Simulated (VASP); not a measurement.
# HgPd (P4/mmm) in VASP: further runs

HgPd is run at these levels: PBEsol; tasks: electric field gradients, single point.

Program: VASP 6.6.1. These are calculated values, not measurements. Logs are shortened: lines on timing, memory, paths and dates and some standing lists are left out, and cuts for length are marked.

**1. The cell of the first run**

Symmetry: P4/mmm, No. 123, tetragonal system. Conventional cell: a = 3.070 Å, b = 3.070 Å, c = 3.741 Å, α = 90.00°, β = 90.00°, γ = 90.00°. Within 3.8 Å of Hg (site symmetry 4/mmm) lie 8 Pd at 2.87 Å and 6 Hg at 3.07 to 3.74 Å. Within 3.8 Å of Pd (site symmetry 4/mmm) lie 8 Hg at 2.87 Å and 6 Pd at 3.07 to 3.74 Å.

**2. Electric field gradients, PBEsol (17.63 Å³/atom)**

The input, INCAR:

```
  PREC = Accurate
  ENCUT = 520
  EDIFF = 1E-8
  ISMEAR = -1
  SIGMA = 0.05
  LREAL = F
  LASPH = T
  NELM = 60
  ALGO = Normal
  ISIF = 2
  LWAVE = F
  LCHARG = F
  GGA = PS
  LEFG = T
  NBANDS = 18
```

The input, KPOINTS:

```
Automatic mesh
0
Gamma
  11 11 9
```

The input, POSCAR:

```
HgPd
1.0
    3.0698249267      0.0000000000      0.0000000000
    0.0000000000      3.0698249267      0.0000000000
    0.0000000000      0.0000000000      3.7405845189
Hg Pd
1 1
Direct
    0.0000000000      0.0000000000      0.0000000000
    0.5000000000      0.5000000000      0.5000000000
```

Potentials or basis: VASP PAW PBE potentials, release 64 (Hg, Pd).

The run is started by

```
> cat potpaw_PBE.64/Hg/POTCAR potpaw_PBE.64/Pd/POTCAR > POTCAR
> mpirun -np 1 vasp_std > vasp.out
```

OUTCAR:

```text
PREC = Accurate
   ENCUT = 520
   EDIFF = 1E-8
   ISMEAR = -1
   LREAL = F
   LASPH = T
   NELM = 60
   ISIF = 2
   GGA = PS

 ion  position               nearest neighbor table
   1  0.000  0.000  0.000-   2 2.87   2 2.87   2 2.87   2 2.87   2 2.87   2 2.87   2 2.87   2 2.87

   2  0.500  0.500  0.500-   1 2.87   1 2.87   1 2.87   1 2.87   1 2.87   1 2.87   1 2.87   1 2.87

  LATTYP: Found a simple tetragonal cell.
 ALAT       =     3.0698249267
 C/A-ratio  =     1.2185009270

  Lattice vectors:

 A1 = (   3.0698249267,   0.0000000000,   0.0000000000)
 A2 = (   0.0000000000,   3.0698249267,   0.0000000000)
 A3 = (   0.0000000000,   0.0000000000,   3.7405845189)

Analysis of symmetry for initial positions (statically):
=====================================================================
 Subroutine PRICEL returns:
 Original cell was already a primitive cell.

 Routine SETGRP: Setting up the symmetry group for a
 simple tetragonal supercell.

 Subroutine GETGRP returns: Found 16 space group operations
 (whereof 16 operations were pure point group operations)
 out of a pool of 16 trial point group operations.

The static configuration has the point symmetry D_4h.

Analysis of symmetry for dynamics (positions and initial velocities):
=====================================================================
 Subroutine PRICEL returns:
 Original cell was already a primitive cell.

 Routine SETGRP: Setting up the symmetry group for a
 simple tetragonal supercell.

 Subroutine GETGRP returns: Found 16 space group operations
 (whereof 16 operations were pure point group operations)
 out of a pool of 16 trial point group operations.

The dynamic configuration has the point symmetry D_4h.

 Subroutine INISYM returns: Found 16 space group operations
 (whereof 16 operations are pure point group operations),
 and found     1 'primitive' translations

----------------------------------------------------------------------------------------

                                     Primitive cell

  volume of cell :      35.2506

  direct lattice vectors                    reciprocal lattice vectors
[... 120 lines left out ...]
  volume of cell :       35.25
 maximum number of plane-waves:       966
 NGX is ok and might be reduce to    24
   NGX = 11   NGY = 11   NGZ = 13

 number of electron      22.0000001 magnetization

 Free energy of the ion-electron system (eV)
  ---------------------------------------------------
  ext. energy  EPLUGINS =         0.00000000
  ---------------------------------------------------
  free energy    TOTEN  =        -6.97261138 eV

  energy without entropy =       -6.96824367  energy(sigma->0) =       -6.97042753

 E-fermi :   6.2915     XC(G=0): -12.5016

 val. band max:        6.2655362542   @ k =   0.1818   0.0909   0.3333
 cond. band min:       6.3084422889   @ k =   0.0000   0.0000   0.2222
 fundamental gap:      0.0429060347
 Fermi energy:         6.2915109543

 k-point     1 :       0.0000    0.0000    0.0000
  band No.  band energies     occupation
      1      -3.1555      2.00000
      2      -2.0335      2.00000
      3      -1.7415      2.00000
      4      -0.5561      2.00000
      5      -0.5561      2.00000
      6      -0.1172      2.00000
[... 481 lines left out ...]
      5      -0.4919      2.00000
      6      -0.2700      2.00000
[... 10 lines left out ...]
     17      21.2768      0.00000
     18      22.6971      0.00000

 [... further k-points ...]

------------------------ aborting loop because EDIFF is reached ----------------------------------------

  FORCE on cell =-STRESS in cart. coord.  units (eV):
  Direction    XX          YY          ZZ          XY          YZ          ZX
  --------------------------------------------------------------------------------------
  -------------------------------------------------------------------------------------
  Total       -0.9952272     -0.9952272     -0.8199676      0.0000000     -0.0000000      0.0000000
  in kB      -45.2341207    -45.2341207    -37.2683857      0.0000000     -0.0000000      0.0000000
  external PRESSURE =     -42.5788757 kB  Pullay stress =       0.0000000 kB

 VOLUME and BASIS-vectors are now :
 -----------------------------------------------------------------------------
  energy-cutoff  :      520.00
  volume of cell :       35.25
      direct lattice vectors                 reciprocal lattice vectors
     3.069824927  0.000000000  0.000000000     0.325751476  0.000000000  0.000000000
     0.000000000  3.069824927  0.000000000     0.000000000  0.325751476  0.000000000
     0.000000000  0.000000000  3.740584519     0.000000000  0.000000000  0.267337897

 POSITION                                       TOTAL-FORCE (eV/Angst)
 -----------------------------------------------------------------------------------
      0.00000      0.00000      0.00000         0.000000      0.000000      0.000000
      1.53491      1.53491      1.87029         0.000000      0.000000      0.000000
 -----------------------------------------------------------------------------------
    total drift:                                0.000000      0.000000     -0.000000

  FREE ENERGIE OF THE ION-ELECTRON SYSTEM (eV)
  ---------------------------------------------------
  free  energy   TOTEN  =        -6.9726113794 eV

  energy  without entropy=       -6.9682436739  energy(sigma->0) =       -6.97042753

 Electric field gradients (V/A^2)
---------------------------------------------------------------------
 ion       V_xx      V_yy      V_zz      V_xy      V_xz      V_yz
---------------------------------------------------------------------
   1      39.960    39.960   -79.921    -0.000     0.000     0.000
   2      -7.511    -7.511    15.022     0.000     0.000    -0.000
---------------------------------------------------------------------

 Electric field gradients after diagonalization (V/A^2)
 (convention: |V_zz| > |V_xx| > |V_yy|)
----------------------------------------------------------------------
 ion       V_xx      V_yy      V_zz     asymmetry (V_yy - V_xx)/ V_zz
----------------------------------------------------------------------
   1      39.960    39.960   -79.921       0.000
   2      -7.511    -7.511    15.022       0.000
----------------------------------------------------------------------

           NMR quadrupolar parameters

 Cq : quadrupolar parameter    Cq=e*Q*V_zz/h
 eta: asymmetry parameters     (V_yy - V_xx)/ V_zz
 Q  : nuclear electric quadrupole moment in mb (millibarn)
----------------------------------------------------------------------
 ion       Cq(MHz)       eta       Q (mb)
----------------------------------------------------------------------
   1      -0.193       0.000       1.000
   2       0.036       0.000       1.000
----------------------------------------------------------------------
```

Wall time 26 s (1 thread of AMD EPYC 9R45 (Zen 5), shared host); peak memory 0.17 GiB.

What came out:

* Free energy: -6.9726 eV
* Pressure: -4.3 GPa
* Band gap on the k mesh: zero (bands 11 and 12 overlap by 3.07 eV)
* Largest electric field gradient by atom: Hg -79.9; Pd +15.0 V/Å²

Stress tensor (GPa, compression positive):
```
-4.52  0.00  0.00
 0.00 -4.52  0.00
 0.00  0.00 -3.73
```

Electric field gradients, principal values (V/Å²):
```
atom   least  middle  greatest (by size)
1 Hg  39.960  39.960             -79.921
2 Pd  -7.511  -7.511              15.022
```

Caveat: the cell stands under tension; without QUAD_EFG the Cq values of the log hold for a quadrupole moment of 1 mb, not for the nuclei; the PAW data sets were made with another functional, which shifts forces and pressure a little; spin-orbit coupling is left out, which moves the levels of the heavy elements.

**3. Electric field gradients, PBEsol (17.96 Å³/atom)**

This run uses another cell than the first one, of 17.96 Å³/atom.

The input, INCAR:

```
SYSTEM = HgPd
PREC = Accurate
ENCUT = 520
EDIFF = 1E-8
ISMEAR = -1
SIGMA = 0.05
LREAL = .False.
LASPH = .True.
NELM = 60
ALGO = Normal
ISIF = 2
LWAVE = .False.
LCHARG = .False.
GGA = PS
LEFG = .True.
NBANDS = 18
```

The input, KPOINTS:

```
regular mesh
0
Gamma
  11 11 9
  0 0 0
```

The input, POSCAR:

```
HgPd
1.0
    3.0893784789      0.0000000000      0.0000000000
    0.0000000000      3.0893784789      0.0000000000
    0.0000000000      0.0000000000      3.7644105404
Hg Pd
1 1
Direct
    0.0000000000      0.0000000000      0.0000000000
    0.5000000000      0.5000000000      0.5000000000
```

Potentials or basis: VASP PAW PBE potentials, release 64 (Hg, Pd).

The run is started by

```
> cat potpaw_PBE.64/Hg/POTCAR potpaw_PBE.64/Pd/POTCAR > POTCAR
> mpirun -np 1 vasp_std > vasp.out
```

OUTCAR:

```text
SYSTEM = HgPd
   PREC = Accurate
   ENCUT = 520
   EDIFF = 1E-8
   ISMEAR = -1
   LREAL = .False.
   LASPH = .True.
   NELM = 60
   ISIF = 2
   GGA = PS

 ion  position               nearest neighbor table
   1  0.000  0.000  0.000-   2 2.88   2 2.88   2 2.88   2 2.88   2 2.88   2 2.88   2 2.88   2 2.88

   2  0.500  0.500  0.500-   1 2.88   1 2.88   1 2.88   1 2.88   1 2.88   1 2.88   1 2.88   1 2.88

  LATTYP: Found a simple tetragonal cell.
 ALAT       =     3.0893784789
 C/A-ratio  =     1.2185009270

  Lattice vectors:

 A1 = (   3.0893784789,   0.0000000000,   0.0000000000)
[... 718 lines left out ...]
  free  energy   TOTEN  =        -6.9503770702 eV

  energy  without entropy=       -6.9459780151  energy(sigma->0) =       -6.94817754

 Electric field gradients (V/A^2)
---------------------------------------------------------------------
 ion       V_xx      V_yy      V_zz      V_xy      V_xz      V_yz
---------------------------------------------------------------------
   1      39.401    39.401   -78.802     0.000    -0.000    -0.000
   2      -7.147    -7.147    14.294    -0.000    -0.000    -0.000
---------------------------------------------------------------------

 Electric field gradients after diagonalization (V/A^2)
 (convention: |V_zz| > |V_xx| > |V_yy|)
----------------------------------------------------------------------
 ion       V_xx      V_yy      V_zz     asymmetry (V_yy - V_xx)/ V_zz
----------------------------------------------------------------------
   1      39.401    39.401   -78.802       0.000
   2      -7.147    -7.147    14.294       0.000
----------------------------------------------------------------------

           NMR quadrupolar parameters

 Cq : quadrupolar parameter    Cq=e*Q*V_zz/h
 eta: asymmetry parameters     (V_yy - V_xx)/ V_zz
 Q  : nuclear electric quadrupole moment in mb (millibarn)
----------------------------------------------------------------------
 ion       Cq(MHz)       eta       Q (mb)
----------------------------------------------------------------------
   1      -0.191       0.000       1.000
   2       0.035       0.000       1.000
----------------------------------------------------------------------
```

OSZICAR:

```text
N       E                     dE             d eps       ncg     rms          rms(c)
DAV:   1     0.146511779312E+03    0.14651E+03   -0.11793E+04  3916   0.121E+03
DAV:   2    -0.434278337083E+01   -0.15085E+03   -0.14246E+03  3902   0.291E+02
DAV:   3    -0.730902253648E+01   -0.29662E+01   -0.29556E+01  4392   0.463E+01
DAV:   4    -0.732164485750E+01   -0.12622E-01   -0.12621E-01  4268   0.271E+00
DAV:   5    -0.732180760716E+01   -0.16275E-03   -0.16275E-03  4256   0.353E-01    0.815E+00
DAV:   6    -0.699322692680E+01    0.32858E+00   -0.58133E-01  4078   0.121E+01    0.646E+00
DAV:   7    -0.696095302170E+01    0.32274E-01   -0.18292E-01  4012   0.379E+00    0.280E+00
DAV:   8    -0.695234923579E+01    0.86038E-02   -0.36898E-02  3994   0.206E+00    0.127E+00
DAV:   9    -0.695038747667E+01    0.19618E-02   -0.85845E-03  4016   0.123E+00    0.138E-01
DAV:  10    -0.695037567045E+01    0.11806E-04   -0.22767E-04  4034   0.122E-01    0.557E-02
DAV:  11    -0.695037739971E+01   -0.17293E-05   -0.38427E-05  4084   0.575E-02    0.539E-03
DAV:  12    -0.695037695251E+01    0.44720E-06   -0.20175E-06  4126   0.191E-02    0.462E-03
DAV:  13    -0.695037706466E+01   -0.11215E-06   -0.14583E-07  4172   0.449E-03    0.997E-04
DAV:  14    -0.695037707018E+01   -0.55122E-08   -0.10732E-08  2194   0.123E-03
   1 F= -.69503771E+01 E0= -.69481775E+01  d E =-.439906E-02
```

stdout:

```text
POSCAR found type information on POSCAR HgPd
 POSCAR found :  2 types and       2 ions
 scaLAPACK will be used
 -----------------------------------------------------------------------------
|                                                                             |
|                                                                             |
|     You enforced a specific xc type in the INCAR file but a different       |
|     I HOPE YOU KNOW WHAT YOU ARE DOING!                                     |
|                                                                             |
 -----------------------------------------------------------------------------

 LDA part: xc-table for (Slater+PW92), standard interpolation
 POSCAR, INCAR and KPOINTS ok, starting setup
 FFT: planning ... GRIDC
 FFT: planning ... GRID_SOFT
 FFT: planning ... GRID
 WAVECAR not read
 entering main loop
ion   1

ion   2
```

Wall time 27 s (1 thread of AMD EPYC 9R45 (Zen 5), shared host); peak memory 0.17 GiB.

Results:

```yaml
Free_energy: -6.9504 eV
Pressure: -6.4 GPa
Band_gap_on_the_k_mesh: zero (bands 11 and 12 overlap by 2.96 eV)
Largest_electric_field_gradient_by_atom: Hg -78.8; Pd +14.3 V/Å²
```

Stress tensor (GPa, compression positive):
```
-6.68  0.00  0.00
 0.00 -6.68  0.00
 0.00  0.00 -5.90
```

Electric field gradients, principal values (V/Å²):
```tsv
atom	least	middle	greatest (by size)
1 Hg	39.401	39.401	-78.802
2 Pd	-7.147	-7.147	14.294
```

Caveat: the cell stands under tension; without QUAD_EFG the Cq values of the log hold for a quadrupole moment of 1 mb, not for the nuclei; the PAW data sets were made with another functional, which shifts forces and pressure a little; spin-orbit coupling is left out, which moves the levels of the heavy elements.

[end of part 1 of 2]

The gap in the log of VASP goes by the Fermi energy; the results here count the filled bands.